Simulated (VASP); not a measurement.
# NaAl11O17 (R3m) in VASP: electric field gradients with r2SCAN

Aim: the electric field gradients of NaAl11O17 with r2SCAN.

Program: VASP 6.6.1. These are calculated values, not measurements. Logs are shortened: lines on timing, memory, paths and dates and some standing lists are left out, and cuts for length are marked.

## (1) The cell of the first run

The structure is trigonal, space group R3m (No. 160). Conventional cell: a = 5.592 Å, b = 5.592 Å, c = 33.824 Å, α = 90.00°, β = 90.00°, γ = 120.00°. Na (site symmetry 3m) has 7 O at 2.59 to 3.24 Å and 6 Al at 3.36 to 3.51 Å within 3.6 Å. Al (site symmetry m) has 6 O at 1.81 to 2.03 Å within 2.4 Å. Al (site symmetry 3m) has 6 O at 1.88 to 1.90 Å within 2.5 Å. Al (site symmetry 3m) has 4 O at 1.68 to 1.78 Å within 2.2 Å. Al (site symmetry 3m) has 4 O at 1.69 to 1.77 Å within 2.2 Å. Al (site symmetry 3m) has 4 O at 1.80 Å within 2.4 Å. Al (site symmetry 3m) has 4 O at 1.80 to 1.83 Å within 2.4 Å. Within 2.4 Å of Al (site symmetry m) lie 6 O at 1.80 to 2.02 Å.

## (2) Electric field gradients, r2SCAN

POSCAR

```
NaAl11O17
1.0
    2.7961033893      1.6143310445     11.2747638559
   -2.7961033893      1.6143310445     11.2747638559
    0.0000000000     -3.2286620890     11.2747638559
Na Al O
1 11 17
Direct
    0.8248302700      0.8248302700      0.8248302700
    0.5926240000      0.0967667100      0.0967667100
    0.9999434600      0.9999434600      0.9999434600
    0.0967667100      0.0967667100      0.5926240000
    0.0967667100      0.5926240000      0.0967667100
    0.4504979900      0.4504979900      0.4504979900
    0.5501539100      0.5501539100      0.5501539100
    0.3498881000      0.3498881000      0.3498881000
    0.6493342400      0.6493342400      0.6493342400
    0.9036387900      0.4053367700      0.9036387900
    0.9036387900      0.9036387900      0.4053367700
    0.4053367700      0.9036387900      0.9036387900
    0.2968163300      0.2968163300      0.2968163300
    0.0943670900      0.0943670900      0.0943670900
    0.8110478400      0.2786193800      0.8110478400
    0.7192827700      0.1906140000      0.1906140000
    0.6012442200      0.0899756200      0.6012442200
    0.9059624200      0.4030795900      0.4030795900
    0.6012442200      0.6012442200      0.0899756200
    0.5002447000      0.5002447000      0.5002447000
    0.1906140000      0.1906140000      0.7192827700
    0.8110478400      0.8110478400      0.2786193800
    0.4030795900      0.4030795900      0.9059624200
    0.0899756200      0.6012442200      0.6012442200
    0.4030795900      0.9059624200      0.4030795900
    0.2786193800      0.8110478400      0.8110478400
    0.1906140000      0.7192827700      0.1906140000
    0.7033207600      0.7033207600      0.7033207600
    0.9043379000      0.9043379000      0.9043379000
```

INCAR.step1

```
SYSTEM = NaAl11O17
PREC = Accurate
ENCUT = 520
ISMEAR = -1
SIGMA = 0.02
LREAL = Auto
LASPH = .TRUE.
NELM = 100
NBANDS = 91
GGA = PE
ALGO = Normal
EDIFF = 1E-4
LWAVE = .TRUE.
LCHARG = .FALSE.
```

INCAR.step2

```
SYSTEM = NaAl11O17
PREC = Accurate
ENCUT = 520
EDIFF = 1E-8
ISMEAR = -1
SIGMA = 0.02
LREAL = Auto
LASPH = .TRUE.
NELM = 100
ALGO = Normal
ISIF = 2
LWAVE = .FALSE.
LCHARG = .FALSE.
METAGGA = R2SCAN
LMIXTAU = .TRUE.
LEFG = .TRUE.
NBANDS = 91
ISTART = 1
```

KPOINTS

```
Automatic mesh
0
G
  5 5 5
  0 0 0
```

Potentials or basis: VASP PAW PBE potentials, release 64 (Na_pv, Al, O).

The run is started by

```bash
$ cat potpaw_PBE.64/Na_pv/POTCAR potpaw_PBE.64/Al/POTCAR potpaw_PBE.64/O/POTCAR > POTCAR
$ cp INCAR.step1 INCAR
$ mpirun -np 1 vasp_std > vasp.out
$ cp INCAR.step2 INCAR
$ mpirun -np 1 vasp_std > vasp.out
```

OUTCAR:

```text
SYSTEM = NaAl11O17
   PREC = Accurate
   ENCUT = 520
   EDIFF = 1E-8
   ISMEAR = -1
   LREAL = Auto
   LASPH = .TRUE.
   NELM = 100
   ISIF = 2
   METAGGA = R2SCAN
   ISTART = 1

 ion  position               nearest neighbor table
   1  0.825  0.825  0.825-
   2  0.593  0.097  0.097-  23 1.81  25 1.81  29 1.82  13 1.99  22 2.03  15 2.03   5 2.77   4 2.77
                             5 2.82   4 2.82   3 2.91   7 3.19   7 3.19   9 3.34   9 3.34
   3  1.000  1.000  1.000-  15 1.88  26 1.88  22 1.88  16 1.90  27 1.90  21 1.90  10 2.89  12 2.89
                            11 2.89   5 2.91   2 2.91   4 2.91   8 3.28   8 3.28   8 3.28   9 3.28
   4  0.097  0.097  0.593-  18 1.81  25 1.81  29 1.82  13 1.99  26 2.03  15 2.03   2 2.77   5 2.77
                             5 2.82   2 2.82   3 2.91   7 3.19   7 3.19   9 3.34   9 3.34
   5  0.097  0.593  0.097-  23 1.81  18 1.81  29 1.82  13 1.99  22 2.03  26 2.03   2 2.77   4 2.77
                             2 2.82   4 2.82   3 2.91   7 3.19   7 3.19   9 3.34   9 3.34
   6  0.450  0.450  0.450-  20 1.68  17 1.78  24 1.78  19 1.78  11 3.20  11 3.20  10 3.20  12 3.20
                            10 3.20  12 3.20
   7  0.550  0.550  0.550-  20 1.69  18 1.77  25 1.77  23 1.77   4 3.19   4 3.19   2 3.19   5 3.19
                             2 3.19   5 3.19   9 3.35
   8  0.350  0.350  0.350-  13 1.80  16 1.80  27 1.80  21 1.80   3 3.28   3 3.28   3 3.28  11 3.35
                            11 3.35  10 3.35  12 3.35  12 3.35  10 3.35
   9  0.649  0.649  0.649-  15 1.80  26 1.80  22 1.80  28 1.83   3 3.28   3 3.28   3 3.28   4 3.34
                             4 3.34   2 3.34   5 3.34   2 3.34   5 3.34   7 3.35
  10  0.904  0.405  0.904-  14 1.80  19 1.83  24 1.83  28 1.98  21 2.02  16 2.02  12 2.79  11 2.79
                            12 2.81  11 2.81   3 2.89   6 3.20   6 3.20   8 3.35   8 3.35
  11  0.904  0.904  0.405-  14 1.80  17 1.83  24 1.83  28 1.98  27 2.02  16 2.02  10 2.79  12 2.79
                            12 2.81  10 2.81   3 2.89   6 3.20   6 3.20   8 3.35   8 3.35
  12  0.405  0.904  0.904-  14 1.80  19 1.83  17 1.83  28 1.98  21 2.02  27 2.02  10 2.79  11 2.79
                            10 2.81  11 2.81   3 2.89   6 3.20   6 3.20   8 3.35   8 3.35
  13  0.297  0.297  0.297-   8 1.80   5 1.99   2 1.99   4 1.99
  14  0.094  0.094  0.094-  10 1.80  12 1.80  11 1.80
  15  0.811  0.279  0.811-   9 1.80   3 1.88   4 2.03   2 2.03
  16  0.719  0.191  0.191-   8 1.80   3 1.90  11 2.02  10 2.02
  17  0.601  0.090  0.601-   6 1.78  11 1.83  12 1.83
  18  0.906  0.403  0.403-   7 1.77   4 1.81   5 1.81
  19  0.601  0.601  0.090-   6 1.78  10 1.83  12 1.83
  20  0.500  0.500  0.500-   6 1.68   7 1.69
  21  0.191  0.191  0.719-   8 1.80   3 1.90  10 2.02  12 2.02
  22  0.811  0.811  0.279-   9 1.80   3 1.88   5 2.03   2 2.03
  23  0.403  0.403  0.906-   7 1.77   5 1.81   2 1.81
  24  0.090  0.601  0.601-   6 1.78  11 1.83  10 1.83
  25  0.403  0.906  0.403-   7 1.77   4 1.81   2 1.81
[... 1886 lines left out ...]
  in kB        2.4079337      2.4079337      2.7593572      0.0000000      0.0000000      0.0000000
  external PRESSURE =       2.5250749 kB  Pullay stress =       0.0000000 kB

 VOLUME and BASIS-vectors are now :
 -----------------------------------------------------------------------------
  energy-cutoff  :      520.00
  volume of cell :      305.35
      direct lattice vectors                 reciprocal lattice vectors
     2.796103389  1.614331045 11.274763856     0.178820283  0.103241939  0.029564551
    -2.796103389  1.614331045 11.274763856    -0.178820283  0.103241939  0.029564551
     0.000000000 -3.228662089 11.274763856     0.000000000 -0.206483877  0.029564551

 POSITION                                       TOTAL-FORCE (eV/Angst)
 -----------------------------------------------------------------------------------
      0.00000      0.00000     27.89930        -0.000000     -0.000000      0.013687
      1.38647      0.80048      8.86374         0.004479      0.002586      0.007500
      0.00000      0.00000     33.82238        -0.000000     -0.000000      0.005457
      0.00000     -1.60096      8.86374        -0.000000     -0.005172      0.007500
     -1.38647      0.80048      8.86374        -0.004479      0.002586      0.007500
      0.00000      0.00000     15.23778        -0.000000     -0.000000     -0.002358
[... 21 lines left out ...]
      0.00000      0.00000     23.78933        -0.000000     -0.000000      0.007375
      0.00000      0.00000     30.58859        -0.000000     -0.000000      0.003642
 -----------------------------------------------------------------------------------
    total drift:                                0.000000      0.000000      0.062885

  FREE ENERGIE OF THE ION-ELECTRON SYSTEM (eV)
  ---------------------------------------------------
  free  energy   TOTEN  =      -273.7593710018 eV

  energy  without entropy=     -273.7593710018  energy(sigma->0) =     -273.75937100

 Electric field gradients (V/A^2)
---------------------------------------------------------------------
 ion       V_xx      V_yy      V_zz      V_xy      V_xz      V_yz
---------------------------------------------------------------------
   1       5.634     5.634   -11.268     0.000     0.000    -0.000
   2      -9.234    -8.653    17.887    -0.503     0.843     0.487
   3       0.240     0.240    -0.480    -0.000     0.000    -0.000
   4      -8.362    -9.524    17.887    -0.000    -0.000    -0.974
   5      -9.234    -8.653    17.887     0.503    -0.843     0.487
   6      13.674    13.674   -27.348    -0.000     0.000     0.000
[... 21 lines left out ...]
  28     -16.830   -16.830    33.659     0.000    -0.000    -0.000
  29       5.674     5.674   -11.349    -0.000     0.000    -0.000
---------------------------------------------------------------------

 Electric field gradients after diagonalization (V/A^2)
 (convention: |V_zz| > |V_xx| > |V_yy|)
----------------------------------------------------------------------
 ion       V_xx      V_yy      V_zz     asymmetry (V_yy - V_xx)/ V_zz
----------------------------------------------------------------------
   1       5.634     5.634   -11.268       0.000
   2      -9.559    -8.362    17.921       0.067
   3       0.240     0.240    -0.480       0.000
   4      -9.559    -8.362    17.921       0.067
   5      -9.559    -8.362    17.921       0.067
   6      13.674    13.674   -27.348       0.000
[... 21 lines left out ...]
  28     -16.830   -16.830    33.659       0.000
  29       5.674     5.674   -11.349       0.000
----------------------------------------------------------------------

           NMR quadrupolar parameters

 Cq : quadrupolar parameter    Cq=e*Q*V_zz/h
 eta: asymmetry parameters     (V_yy - V_xx)/ V_zz
 Q  : nuclear electric quadrupole moment in mb (millibarn)
----------------------------------------------------------------------
 ion       Cq(MHz)       eta       Q (mb)
----------------------------------------------------------------------
   1      -0.027       0.000       1.000
   2       0.043       0.067       1.000
   3      -0.001       0.000       1.000
   4       0.043       0.067       1.000
   5       0.043       0.067       1.000
   6      -0.066       0.000       1.000
[... 21 lines left out ...]
  28       0.081       0.000       1.000
  29      -0.027       0.000       1.000
----------------------------------------------------------------------
```

OUTCAR.step1:

```text
SYSTEM = NaAl11O17
   PREC = Accurate
   ENCUT = 520
   ISMEAR = -1
   LREAL = Auto
   LASPH = .TRUE.
   NELM = 100
[... 1945 lines left out ...]
      0.00000      0.00000     15.23778         0.000000      0.000000     -0.041086
[... 21 lines left out ...]
      0.00000      0.00000     23.78933         0.000000      0.000000     -0.038414
      0.00000      0.00000     30.58859         0.000000      0.000000     -0.394532
 -----------------------------------------------------------------------------------
    total drift:                                0.000000      0.000000      0.013698

  FREE ENERGIE OF THE ION-ELECTRON SYSTEM (eV)
  ---------------------------------------------------
  free  energy   TOTEN  =      -212.1540683546 eV

  energy  without entropy=     -212.1540683546  energy(sigma->0) =     -212.15406835
```

It took 2.7 h on 1 thread of Intel Xeon 6975P-C (Granite Rapids), shared host; peak memory 1.7 GiB.

What came out:

```yaml
Free_energy: -273.7594 eV
Pressure: 0.3 GPa
Largest_force: 0.014 eV/Å
Band_gap_on_the_k_mesh: 5.36 eV (least direct gap 5.40 eV)
Largest_electric_field_gradient_by_atom: Na -11.3; Al +17.9, -0.5, -27.3, -26.2, +2.3, +11.0, +15.6 (each value once); O +33.2, -25.7, +35.9, +33.6, -35.6, -44.9, +25.5, +33.7, -11.3 (each value once) V/Å²
```

Forces on the atoms (eV/Å):
```
Na   0.000  0.000  0.014
Al   0.004  0.003  0.007
Al   0.000  0.000  0.005
Al   0.000 -0.005  0.007
Al  -0.004  0.003  0.007
Al   0.000  0.000 -0.002
Al   0.000  0.000  0.001
Al   0.000  0.000  0.005
Al   0.000  0.000  0.011
Al   0.008 -0.005 -0.005
Al   0.000  0.010 -0.005
Al  -0.008 -0.005 -0.005
O    0.000  0.000 -0.003
O    0.000  0.000 -0.007
O   -0.003  0.002 -0.008
O   -0.004 -0.002 -0.003
O   -0.002  0.001 -0.013
O    0.000  0.000  0.007
O    0.000 -0.002 -0.013
O    0.000  0.000  0.009
O    0.000  0.004 -0.003
O    0.000 -0.003 -0.008
O    0.000  0.000  0.007
O    0.002  0.001 -0.013
O    0.000  0.000  0.007
O    0.003  0.002 -0.008
O    0.004 -0.002 -0.003
O    0.000  0.000  0.007
O    0.000  0.000  0.004
```

Levels at points of the mesh, in eV from the valence-band top:
```csv
k point,band 69,band 70,band 71,band 72,band 73,band 74
"(0.00, 0.00, 0.00)",-0.39,-0.03,-0.03,5.36,6.89,7.63
```

Electric field gradients, principal values (V/Å²):
```
 atom    least   middle  greatest (by size)
 1 Na    5.634    5.634             -11.268
 2 Al   -8.362   -9.559              17.921
 3 Al    0.240    0.240              -0.480
 4 Al   -8.362   -9.559              17.921
 5 Al   -8.362   -9.559              17.921
 6 Al   13.674   13.674             -27.348
 7 Al   13.105   13.105             -26.210
 8 Al   -1.168   -1.168               2.337
 9 Al   -5.522   -5.522              11.044
10 Al   -0.645  -14.997              15.643
11 Al   -0.645  -14.997              15.643
12 Al   -0.645  -14.997              15.643
 13 O  -16.602  -16.602              33.203
 14 O   12.841   12.841             -25.681
 15 O  -15.449  -20.469              35.918
 16 O  -13.122  -20.489              33.611
 17 O    6.280   29.325             -35.605
 18 O   13.018   31.921             -44.939
 19 O    6.280   29.325             -35.605
 20 O  -12.747  -12.747              25.495
 21 O  -13.122  -20.489              33.611
 22 O  -15.449  -20.469              35.918
 23 O   13.018   31.921             -44.939
 24 O    6.280   29.325             -35.605
 25 O   13.018   31.921             -44.939
 26 O  -15.449  -20.469              35.918
 27 O  -13.122  -20.489              33.611
 28 O  -16.830  -16.830              33.659
 29 O    5.674    5.674             -11.349
```

Caveat: without QUAD_EFG the Cq values of the log hold for a quadrupole moment of 1 mb, not for the nuclei; the PAW data sets were made with another functional, which shifts forces and pressure a little. A k mesh can miss the band edges.
